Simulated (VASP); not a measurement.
# LiCuO2: X-ray absorption with a core hole, part 2 of 3

Aim: an X-ray absorption edge of LiCuO2 by the supercell core-hole method. The cell has space group C2/m, a computed entry that need not be the common form of this compound. The start is a computed cell from the Materials Project.

VASP 6.6.1, plane waves and PAW; the level of theory is named at each step.

So far: The starting structure; Supercell without a hole.

## 3. K edge, Wyckoff site O i, full hole

This step: supercell core-hole method, LDA, full hole, spin-polarised from an antiferromagnetic start, DFT+U (Cu d 7 eV); plane waves and PAW (O, Cu, O, Li_sv) (VASP 6.6.1).

One core electron is taken from the first atom, which POSCAR lists as a species of its own, and NELECT stays that of the neutral valence shell, so the cell is charged against a background. NBANDS covers the range above the edge. The first density still holds the charge taken from the core, which is what the BRMIX lines of the log report.

The input, INCAR:

```
SYSTEM = LiCuO2
PREC = Accurate
ENCUT = 500
EDIFF = 1E-06
NELM = 100
ISMEAR = 0
SIGMA = 0.05
LREAL = .FALSE.
ALGO = Normal
GGA = CA
NBANDS = 136
ISPIN = 2
MAGMOM = 0 1 1 -1 -1 0 0 0 0 0 0 0 0 0 0 0
LDAU = .TRUE.
LDAUTYPE = 2
LDAUL = -1 2 -1 -1
LDAUU = 0 7 0 0
LDAUJ = 0 0 0 0
LDAUPRINT = 1
LASPH = .TRUE.
LMAXMIX = 4
LWAVE = .FALSE.
LCHARG = .FALSE.
KPAR = 2
ICORELEVEL = 2
CLNT = 1
CLN = 1
CLL = 0
CLZ = 1
CH_LSPEC = .TRUE.
CH_NEDOS = 1500
CH_SIGMA = 0.5
NELECT = 104
```

The input, POSCAR:

```
LiCuO2
1.0
    0.1442853166      1.3485729266      4.8004951112
    0.0000000000     -5.3942917064      0.0000000000
    5.7058163214      0.0000000000      0.0000000000
O Cu O Li
1 4 7 4
Direct
    0.2521442000      0.5630360500      0.4492049500
    0.0000000000      0.5000000000      0.0000000000
    0.0000000000      0.0000000000      0.0000000000
    0.0000000000      0.7500000000      0.5000000000
    0.0000000000      0.2500000000      0.5000000000
    0.2521442000      0.0630360500      0.4492049500
    0.2521442000      0.8130360500      0.9492049500
    0.2521442000      0.3130360500      0.9492049500
    0.7478558000      0.6869639500      0.0507950500
    0.7478558000      0.1869639500      0.0507950500
    0.7478558000      0.9369639500      0.5507950500
    0.7478558000      0.4369639500      0.5507950500
    0.5000000000      0.6250000000      0.7500000000
    0.5000000000      0.1250000000      0.7500000000
    0.5000000000      0.8750000000      0.2500000000
    0.5000000000      0.3750000000      0.2500000000
```

The input, KPOINTS:

```
Automatic mesh
0
Gamma
3 3 3
0 0 0
```

The projector-augmented-wave data sets are O, Cu, O and Li_sv (PBE family, release 64).

The run is started by

```sh
mpirun -np 8 vasp_std
```

What it wrote:

```text
[banner, memory and clock lines left out]
running    8 mpi-ranks, on    1 nodes
 distrk:  each k-point on    4 cores,    2 groups
 distr:  one band on    1 cores,    4 groups

 POSCAR found type information on POSCAR O CuO Li
 POSCAR found :  4 types and      16 ions
|                                                                             |
|           W    W    AA    RRRRR   N    N  II  N    N   GGGG   !!!           |
|           W    W   A  A   R    R  NN   N  II  NN   N  G    G  !!!           |
|           W    W  A    A  R    R  N N  N  II  N N  N  G       !!!           |
|           W WW W  AAAAAA  RRRRR   N  N N  II  N  N N  G  GGG   !            |
|           WW  WW  A    A  R   R   N   NN  II  N   NN  G    G                |
|           W    W  A    A  R    R  N    N  II  N    N   GGGG   !!!           |
|                                                                             |
|     For optimal performance we recommend to set                             |
|       NCORE = 2 up to number-of-cores-per-socket                            |
|     NCORE specifies how many cores store one orbital (NPAR=cpu/NCORE).      |
|     This setting can greatly improve the performance of VASP for DFT.       |
|     The default, NCORE=1 might be grossly inefficient on modern             |
|     multi-core architectures or massively parallel machines. Do your        |
|     Unfortunately you need to use the default for GW and RPA                |
|     calculations (for HF NCORE is supported but not extensively tested      |
|     yet).                                                                   |
|                                                                             |

 [... a notice as in an earlier step ...]

 LDA part: xc-table for (Slater(with rela. corr.)+CA(PZ))
 , standard interpolation
 POSCAR, INCAR and KPOINTS ok, starting setup
 FFT: planning ... GRIDC
 FFT: planning ... GRID_SOFT
 FFT: planning ... GRID
 WAVECAR not read
 entering main loop
       N       E                     dE             d eps       ncg     rms          rms(c)
DAV:   1     0.107277797814E+04    0.10728E+04   -0.33369E+04  9952   0.105E+03
DAV:   2    -0.567786700131E+01   -0.10785E+04   -0.89194E+03  7632   0.323E+02
DAV:   3    -0.238262366521E+03   -0.23258E+03   -0.21345E+03  8112   0.129E+02
DAV:   4    -0.258943199052E+03   -0.20681E+02   -0.19739E+02 11184   0.385E+01
DAV:   5    -0.260566545310E+03   -0.16233E+01   -0.15992E+01 11632   0.900E+00BRMIX: very serious problems
 the old and the new charge density differ
 old charge density:   105.00000 new  104.00000
BRMIX: very serious problems
 the old and the new charge density differ
 old charge density:   105.00000 new  104.00000
    0.439E+01
DAV:   6    -0.248781371663E+03    0.11785E+02   -0.93396E+01 10976   0.135E+02    0.334E+01
DAV:   7    -0.228802748335E+03    0.19979E+02   -0.69919E+01 10664   0.678E+01    0.101E+01
DAV:   8    -0.228231192633E+03    0.57156E+00   -0.10073E+01 11440   0.140E+01    0.672E+00
DAV:   9    -0.228240041459E+03   -0.88488E-02   -0.10220E+00 11424   0.105E+01    0.404E+00
DAV:  10    -0.228241715212E+03   -0.16738E-02   -0.25697E-01 12376   0.634E+00    0.249E+00
DAV:  11    -0.228222489469E+03    0.19226E-01   -0.18675E-01 12096   0.560E+00    0.117E+00
DAV:  12    -0.228226091170E+03   -0.36017E-02   -0.71550E-02 11624   0.146E+00    0.558E-01
DAV:  13    -0.228226594892E+03   -0.50372E-03   -0.21225E-02 11496   0.116E+00    0.248E-01
DAV:  14    -0.228227008834E+03   -0.41394E-03   -0.46416E-03 11336   0.593E-01    0.124E-01
DAV:  15    -0.228227184862E+03   -0.17603E-03   -0.12780E-03 11640   0.267E-01    0.785E-02
DAV:  16    -0.228227291230E+03   -0.10637E-03   -0.34365E-04 11648   0.127E-01    0.515E-02
DAV:  17    -0.228227345128E+03   -0.53897E-04   -0.13399E-04 12592   0.127E-01    0.303E-02
DAV:  18    -0.228227367219E+03   -0.22092E-04   -0.98376E-05 12528   0.767E-02    0.171E-02
DAV:  19    -0.228227376862E+03   -0.96433E-05   -0.39799E-05 12120   0.577E-02    0.102E-02
DAV:  20    -0.228227381841E+03   -0.49781E-05   -0.26255E-05 11144   0.428E-02    0.661E-03
DAV:  21    -0.228227383463E+03   -0.16226E-05   -0.10645E-05  9272   0.279E-02    0.338E-03
DAV:  22    -0.228227384094E+03   -0.63064E-06   -0.59967E-06  7168   0.181E-02
   1 F= -.22822738E+03 E0= -.22822471E+03  d E =-.534892E-02  mag=    -0.1308
 Starting Core_Hole_Spec
 Ending Core_Hole_Spec
```

Wall time 52 s (8 MPI ranks of Intel Xeon 6975P-C (Granite Rapids), shared host); peak memory 1.9 GiB; 6.8 min of CPU time.

OUTCAR, selected parts (step 3):

```text
NELECT = 104

 ion  position               nearest neighbor table
   1  0.252  0.563  0.449-   4 1.83   5 1.83  15 2.11  16 2.11  13 2.12
   2  0.000  0.500  0.000-   8 1.83   7 1.83   9 1.83  10 1.83   3 2.70   3 2.70
   3  0.000  0.000  0.000-   7 1.83   8 1.83   9 1.83  10 1.83   2 2.70   2 2.70
   4  0.000  0.750  0.500-   1 1.83   6 1.83  11 1.83  12 1.83   5 2.70   5 2.70
   5  0.000  0.250  0.500-   6 1.83   1 1.83  11 1.83  12 1.83   4 2.70   4 2.70
   6  0.252  0.063  0.449-   5 1.83   4 1.83  16 2.11  15 2.11  14 2.12
   7  0.252  0.813  0.949-   3 1.83   2 1.83  14 2.11  13 2.11  15 2.12
   8  0.252  0.313  0.949-   2 1.83   3 1.83  13 2.11  14 2.11  16 2.12
   9  0.748  0.687  0.051-   2 1.83   3 1.83  15 2.11  16 2.11  13 2.12
  10  0.748  0.187  0.051-   2 1.83   3 1.83  15 2.11  16 2.11  14 2.12
  11  0.748  0.937  0.551-   4 1.83   5 1.83  13 2.11  14 2.11  15 2.12
  12  0.748  0.437  0.551-   4 1.83   5 1.83  13 2.11  14 2.11  16 2.12
  13  0.500  0.625  0.750-  11 2.11  12 2.11   8 2.11   7 2.11   9 2.12   1 2.12
  14  0.500  0.125  0.750-  11 2.11  12 2.11   7 2.11   8 2.11  10 2.12   6 2.12
  15  0.500  0.875  0.250-   9 2.11  10 2.11   1 2.11   6 2.11  11 2.12   7 2.12
  16  0.500  0.375  0.250-   9 2.11  10 2.11   6 2.11   1 2.11  12 2.12   8 2.12

The static configuration has the point symmetry C_1 .

 Found     14 irreducible k-points:

   k-points           NKPTS =     14   k-points in BZ     NKDIM =     14   number of bands    NBANDS=    136

atom =   2  type =  2  l = 2

 onsite density matrix

spin component  1

  0.9711  0.0666  0.0000  0.0000  0.0000
  0.0666  0.6891 -0.0000  0.0001 -0.0001
  0.0000 -0.0000  0.9872 -0.0007  0.0117
  0.0000  0.0001 -0.0007  0.9807 -0.0043
  0.0000 -0.0001  0.0117 -0.0043  0.9754

spin component  2

  0.9704  0.0662  0.0001  0.0001  0.0000
  0.0662  0.6931 -0.0001  0.0001 -0.0001
  0.0001 -0.0001  0.9866 -0.0020  0.0121
  0.0001  0.0001 -0.0020  0.9777 -0.0036
  0.0000 -0.0001  0.0121 -0.0036  0.9748

 occupancies and eigenvectors

  o =  0.6742  v =  0.2189 -0.9757 -0.0000  0.0003 -0.0003  0.0000  0.0000  0.0000  0.0000  0.0000      0.0000  0.0000  0.0000  0.0000  0.0000  0.0000  0.0000  0.0000  0.0000  0.0000
  o =  0.6781  v =  0.0000  0.0000  0.0000  0.0000  0.0000 -0.2210  0.9753  0.0004 -0.0003  0.0005      0.0000  0.0000  0.0000  0.0000  0.0000  0.0000  0.0000  0.0000  0.0000  0.0000
  o =  0.9668  v =  0.0000  0.0000  0.0000  0.0000  0.0000  0.0008  0.0000 -0.5009  0.1865  0.8452      0.0000  0.0000  0.0000  0.0000  0.0000  0.0000  0.0000  0.0000  0.0000  0.0000
  o =  0.9673  v = -0.0005  0.0001  0.4868 -0.2407 -0.8397  0.0000  0.0000  0.0000  0.0000  0.0000      0.0000  0.0000  0.0000  0.0000  0.0000  0.0000  0.0000  0.0000  0.0000  0.0000
  o =  0.9773  v =  0.0000  0.0000  0.0000  0.0000  0.0000 -0.0225 -0.0049  0.2708  0.9610 -0.0515      0.0000  0.0000  0.0000  0.0000  0.0000  0.0000  0.0000  0.0000  0.0000  0.0000
  o =  0.9809  v =  0.0085  0.0016 -0.2965 -0.9497  0.1004  0.0000  0.0000  0.0000  0.0000  0.0000      0.0000  0.0000  0.0000  0.0000  0.0000  0.0000  0.0000  0.0000  0.0000  0.0000
  o =  0.9854  v =  0.0000  0.0000  0.0000  0.0000  0.0000  0.9750  0.2209  0.0053  0.0223 -0.0027      0.0000  0.0000  0.0000  0.0000  0.0000  0.0000  0.0000  0.0000  0.0000  0.0000
  o =  0.9861  v =  0.9757  0.2189  0.0018  0.0083 -0.0019  0.0000  0.0000  0.0000  0.0000  0.0000      0.0000  0.0000  0.0000  0.0000  0.0000  0.0000  0.0000  0.0000  0.0000  0.0000
  o =  0.9949  v =  0.0000  0.0000  0.0000  0.0000  0.0000 -0.0017  0.0003 -0.8220  0.2031 -0.5320      0.0000  0.0000  0.0000  0.0000  0.0000  0.0000  0.0000  0.0000  0.0000  0.0000
  o =  0.9950  v =  0.0012  0.0000  0.8217 -0.2001  0.5337  0.0000  0.0000  0.0000  0.0000  0.0000      0.0000  0.0000  0.0000  0.0000  0.0000  0.0000  0.0000  0.0000  0.0000  0.0000

atom =   3  type =  2  l = 2

 onsite density matrix

spin component  1

  0.9705  0.0681 -0.0001 -0.0001 -0.0000
  0.0681  0.6836  0.0002 -0.0000  0.0001
 -0.0001  0.0002  0.9876 -0.0012  0.0104
 -0.0001 -0.0000 -0.0012  0.9817 -0.0030
 -0.0000  0.0001  0.0104 -0.0030  0.9782

spin component  2

  0.9698  0.0675 -0.0001 -0.0002 -0.0000
  0.0675  0.6874  0.0002 -0.0000  0.0002
 -0.0001  0.0002  0.9869 -0.0023  0.0108
 -0.0002 -0.0000 -0.0023  0.9794 -0.0023
 -0.0000  0.0002  0.0108 -0.0023  0.9776

 occupancies and eigenvectors

  o =  0.6683  v =  0.2198 -0.9755  0.0006 -0.0001  0.0003  0.0000  0.0000  0.0000  0.0000  0.0000      0.0000  0.0000  0.0000  0.0000  0.0000  0.0000  0.0000  0.0000  0.0000  0.0000
  o =  0.6721  v =  0.0000  0.0000  0.0000  0.0000  0.0000 -0.2212  0.9752 -0.0007 -0.0001 -0.0007      0.0000  0.0000  0.0000  0.0000  0.0000  0.0000  0.0000  0.0000  0.0000  0.0000
  o =  0.9705  v =  0.0000  0.0000  0.0000  0.0000  0.0000 -0.0047 -0.0009 -0.5390  0.0772  0.8387      0.0000  0.0000  0.0000  0.0000  0.0000  0.0000  0.0000  0.0000  0.0000  0.0000
  o =  0.9712  v = -0.0009 -0.0003 -0.5158  0.1781  0.8380  0.0000  0.0000  0.0000  0.0000  0.0000      0.0000  0.0000  0.0000  0.0000  0.0000  0.0000  0.0000  0.0000  0.0000  0.0000
  o =  0.9788  v =  0.0000  0.0000  0.0000  0.0000  0.0000  0.0309  0.0073  0.2159  0.9747  0.0492      0.0000  0.0000  0.0000  0.0000  0.0000  0.0000  0.0000  0.0000  0.0000  0.0000
[...]
o =  0.5987  v = -0.2014  0.9780  0.0007 -0.0130 -0.0525  0.0000  0.0000  0.0000  0.0000  0.0000      0.0000  0.0000  0.0000  0.0000  0.0000  0.0000  0.0000  0.0000  0.0000  0.0000
  o =  0.7463  v =  0.0000  0.0000  0.0000  0.0000  0.0000  0.2321 -0.9679 -0.0156  0.0474  0.0820      0.0000  0.0000  0.0000  0.0000  0.0000  0.0000  0.0000  0.0000  0.0000  0.0000
  o =  0.9757  v =  0.0201  0.0499 -0.5613  0.1047  0.8192  0.0000  0.0000  0.0000  0.0000  0.0000      0.0000  0.0000  0.0000  0.0000  0.0000  0.0000  0.0000  0.0000  0.0000  0.0000
  o =  0.9763  v =  0.0000  0.0000  0.0000  0.0000  0.0000 -0.0331  0.0716 -0.5821  0.0339  0.8085      0.0000  0.0000  0.0000  0.0000  0.0000  0.0000  0.0000  0.0000  0.0000  0.0000
  o =  0.9829  v =  0.5597  0.1040 -0.1375 -0.8105 -0.0107  0.0000  0.0000  0.0000  0.0000  0.0000      0.0000  0.0000  0.0000  0.0000  0.0000  0.0000  0.0000  0.0000  0.0000  0.0000
  o =  0.9831  v =  0.0000  0.0000  0.0000  0.0000  0.0000  0.5358  0.0864 -0.1270 -0.8292 -0.0424      0.0000  0.0000  0.0000  0.0000  0.0000  0.0000  0.0000  0.0000  0.0000  0.0000
  o =  0.9858  v =  0.0000  0.0000  0.0000  0.0000  0.0000 -0.8104 -0.2239 -0.0992 -0.5286 -0.0626      0.0000  0.0000  0.0000  0.0000  0.0000  0.0000  0.0000  0.0000  0.0000  0.0000
  o =  0.9860  v =  0.8035  0.1711  0.1013  0.5601 -0.0323  0.0000  0.0000  0.0000  0.0000  0.0000      0.0000  0.0000  0.0000  0.0000  0.0000  0.0000  0.0000  0.0000  0.0000  0.0000
  o =  0.9920  v =  0.0000  0.0000  0.0000  0.0000  0.0000 -0.0351  0.0193  0.7968 -0.1723  0.5778      0.0000  0.0000  0.0000  0.0000  0.0000  0.0000  0.0000  0.0000  0.0000  0.0000
  o =  0.9926  v = -0.0086 -0.0300 -0.8098  0.1351 -0.5701  0.0000  0.0000  0.0000  0.0000  0.0000      0.0000  0.0000  0.0000  0.0000  0.0000  0.0000  0.0000  0.0000  0.0000  0.0000

 the core state eigenenergies are
   1-  1s   -567.8454
   2-  1s  -8845.5299  2s  -1057.8980  2p   -912.3593  3s   -108.9933  3p    -66.3283

   3-  1s  -8845.4655  2s  -1057.8291  2p   -912.2907  3s   -108.9270  3p    -66.2616

   4-  1s  -8845.8018  2s  -1058.1353  2p   -912.5969  3s   -109.4047  3p    -66.7506

   5-  1s  -8845.9798  2s  -1058.3085  2p   -912.7714  3s   -109.5358  3p    -66.8782

   6-  1s   -502.9529
   7-  1s   -502.5206
   8-  1s   -502.5216
   9-  1s   -502.4831
  10-  1s   -502.4920
  11-  1s   -503.3791
  12-  1s   -502.8309
  13-
  14-
  15-
  16-

 E-fermi :   2.3080

 spin component 1
 k-point     1 :       0.0000    0.0000    0.0000
  band No.  band energies     occupation
    ...
     48       1.5778      1.00000
     49       1.6467      1.00000
     50       1.9089      1.00000
     51       2.0741      1.00000
     52       2.2769      0.81041
     53       3.4739      0.00000
     54       3.7914      0.00000
     55       4.0811      0.00000
     56       4.5443      0.00000
     57       7.5077      0.00000
    ...

 k-point     2 :       0.3333    0.0000    0.0000
  band No.  band energies     occupation
    ...
     47       1.3963      1.00000
     48       1.4638      1.00000
     49       1.5803      1.00000
     50       1.7640      1.00000
     51       1.8995      1.00000
     52       2.3305      0.26242
     53       3.4166      0.00000
     54       3.9556      0.00000
     55       4.1202      0.00000
     56       4.7289      0.00000
    ...

 k-point     3 :       0.0000    0.3333    0.0000
  band No.  band energies     occupation
    ...
     48       1.4671      1.00000
     49       1.6813      1.00000
     50       1.7872      1.00000
     51       1.9505      1.00000
     52       2.1692      0.99996
     53       3.2718      0.00000
     54       3.5956      0.00000
     55       4.0539      0.00000
     56       4.1429      0.00000
     57       8.3328      0.00000
    ...

 k-point     4 :       0.3333    0.3333    0.0000
  band No.  band energies     occupation
    ...
     48       1.4074      1.00000
     49       1.6495      1.00000
     50       1.7721      1.00000
     51       1.9872      1.00000
     52       2.2495      0.95102
     53       3.1702      0.00000
     54       3.5039      0.00000
     55       3.8829      0.00000
     56       4.0572      0.00000
     57       8.7940      0.00000
    ...

  Total      -13.7688999    -19.0549134    -18.0994183     -0.0104198     -0.0463005      0.2949154
  in kB     -149.3040460   -206.6233101   -196.2623306     -0.1129878     -0.5020623      3.1979360
  external PRESSURE =    -184.0632289 kB  Pullay stress =       0.0000000 kB

 POSITION                                       TOTAL-FORCE (eV/Angst)
 -----------------------------------------------------------------------------------
      2.59946     -2.69715      1.21042        -0.165304      0.050500      0.763223
      0.00000     -2.69715      0.00000        -0.164474      0.017442     -0.197580
      0.00000      0.00000      0.00000        -0.014938     -0.016575     -0.052975
      2.85291     -4.04572      0.00000         0.214414     -1.061445     -0.885031
      2.85291     -1.34857      0.00000         0.226917      1.122723     -0.937668
      2.59946     -0.00000      1.21042         0.270012     -0.066205     -0.868158
      5.45237     -4.04572      1.21042         0.054769      0.140751     -0.751835
      5.45237     -1.34857      1.21042         0.059703     -0.140342     -0.792364
      0.39773     -2.69715      3.59008         0.005207      0.020881      0.748805
      0.39773      0.00000      3.59008        -0.016264     -0.022812      0.836540
      3.25064     -4.04572      3.59008        -0.364775     -0.076334      1.034286
      3.25064     -1.34857      3.59008        -0.186199      0.029081      0.513036
      4.35150     -2.69715      2.40025         0.477469      0.072783      0.139661
      4.35150      0.00000      2.40025         0.253717     -0.073460     -0.067712
      1.49860     -4.04572      2.40025        -0.353862     -0.203991      0.251623
      1.49860     -1.34857      2.40025        -0.296392      0.207004      0.266150
 -----------------------------------------------------------------------------------
    total drift:                                0.000040     -0.000241     -0.000130

  FREE ENERGIE OF THE ION-ELECTRON SYSTEM (eV)
  ---------------------------------------------------
  free  energy   TOTEN  =      -228.2273840938 eV

  energy  without entropy=     -228.2220351696  energy(sigma->0) =     -228.22470963

[... 6 parts as in an earlier step ...]

[... 8 further parts left out ...]
```

This step gave:

| Item | Value |
| --- | --- |
| free energy (TOTEN) | -228.2274 eV |
| energy at zero smearing | -228.2247 eV |
| Fermi energy | 2.308 eV |
| moment of the cell, from the last line of the log | -0.1308 μB |

The imaginary dielectric function times 10^5 has structure finer than the step of the table below, so its rows give means over 2 eV, whole bins alone (the curve runs from 513 to 558 eV). Peaks (eV: height): xx 524.3: 38.3, 529.4: 26.8, 543.4: 17.0; yy 518.1: 35.4, 524.6: 14.3, 528.0: 32.0, 530.9: 28.1, 537.3: 15.5, 552.1: 11.3; zz 517.7: 33.7, 523.7: 10.7, 527.5: 24.7, 529.4: 26.6, 534.0: 42.0, 549.0: 11.0.

Smoothed further by a Gaussian, to a width of roughly 1 to 1.2 eV in all; heights scale with one over the cell volume; the energy axis is the program's own, and the fall at its high end is where NBANDS ends. Imaginary dielectric function times 10^5 against photon energy; means over each step:

```
photon energy (eV)       xx       yy       zz
               516    0.430     1.89     3.29
               518     1.31     26.0     23.3
               520    0.102     2.17    0.700
               522    0.995    0.718     1.76
               524     25.8     9.81     8.75
               526     11.3     15.8     9.42
               528     22.6     28.9     22.0
               530     21.6     22.7     22.1
               532     12.5     23.6     18.3
               534     4.47     11.3     31.8
               536     6.51     14.1     12.8
               538     8.18     13.1     8.31
               540     11.1     7.30     5.09
               542     11.5     5.90     6.32
               544     15.8     6.71     8.27
               546     15.4     7.68     9.20
               548     12.8     8.02     10.1
               550     7.29     9.29     8.98
               552     8.30     10.7     6.68
               554     1.91     2.86     1.18
               556  0.00123  0.00321  0.00148
```

The smoothed xx curve reaches a tenth of its top at about 523 eV.

[end of part 2 of 3]

[Lines on the potential files, build, host, timing and source positions are cut from VASP's logs without a mark.]

[Logs are printed without paths, hosts, clocks, repeated set-up lines and the standing remarks that a program may print on its own settings, such as how far it seeks lower states.]

[Hosts, paths, dates, database ids (printed as entryN), source tags and the programs' standing remarks are cut or masked in the printed files.]
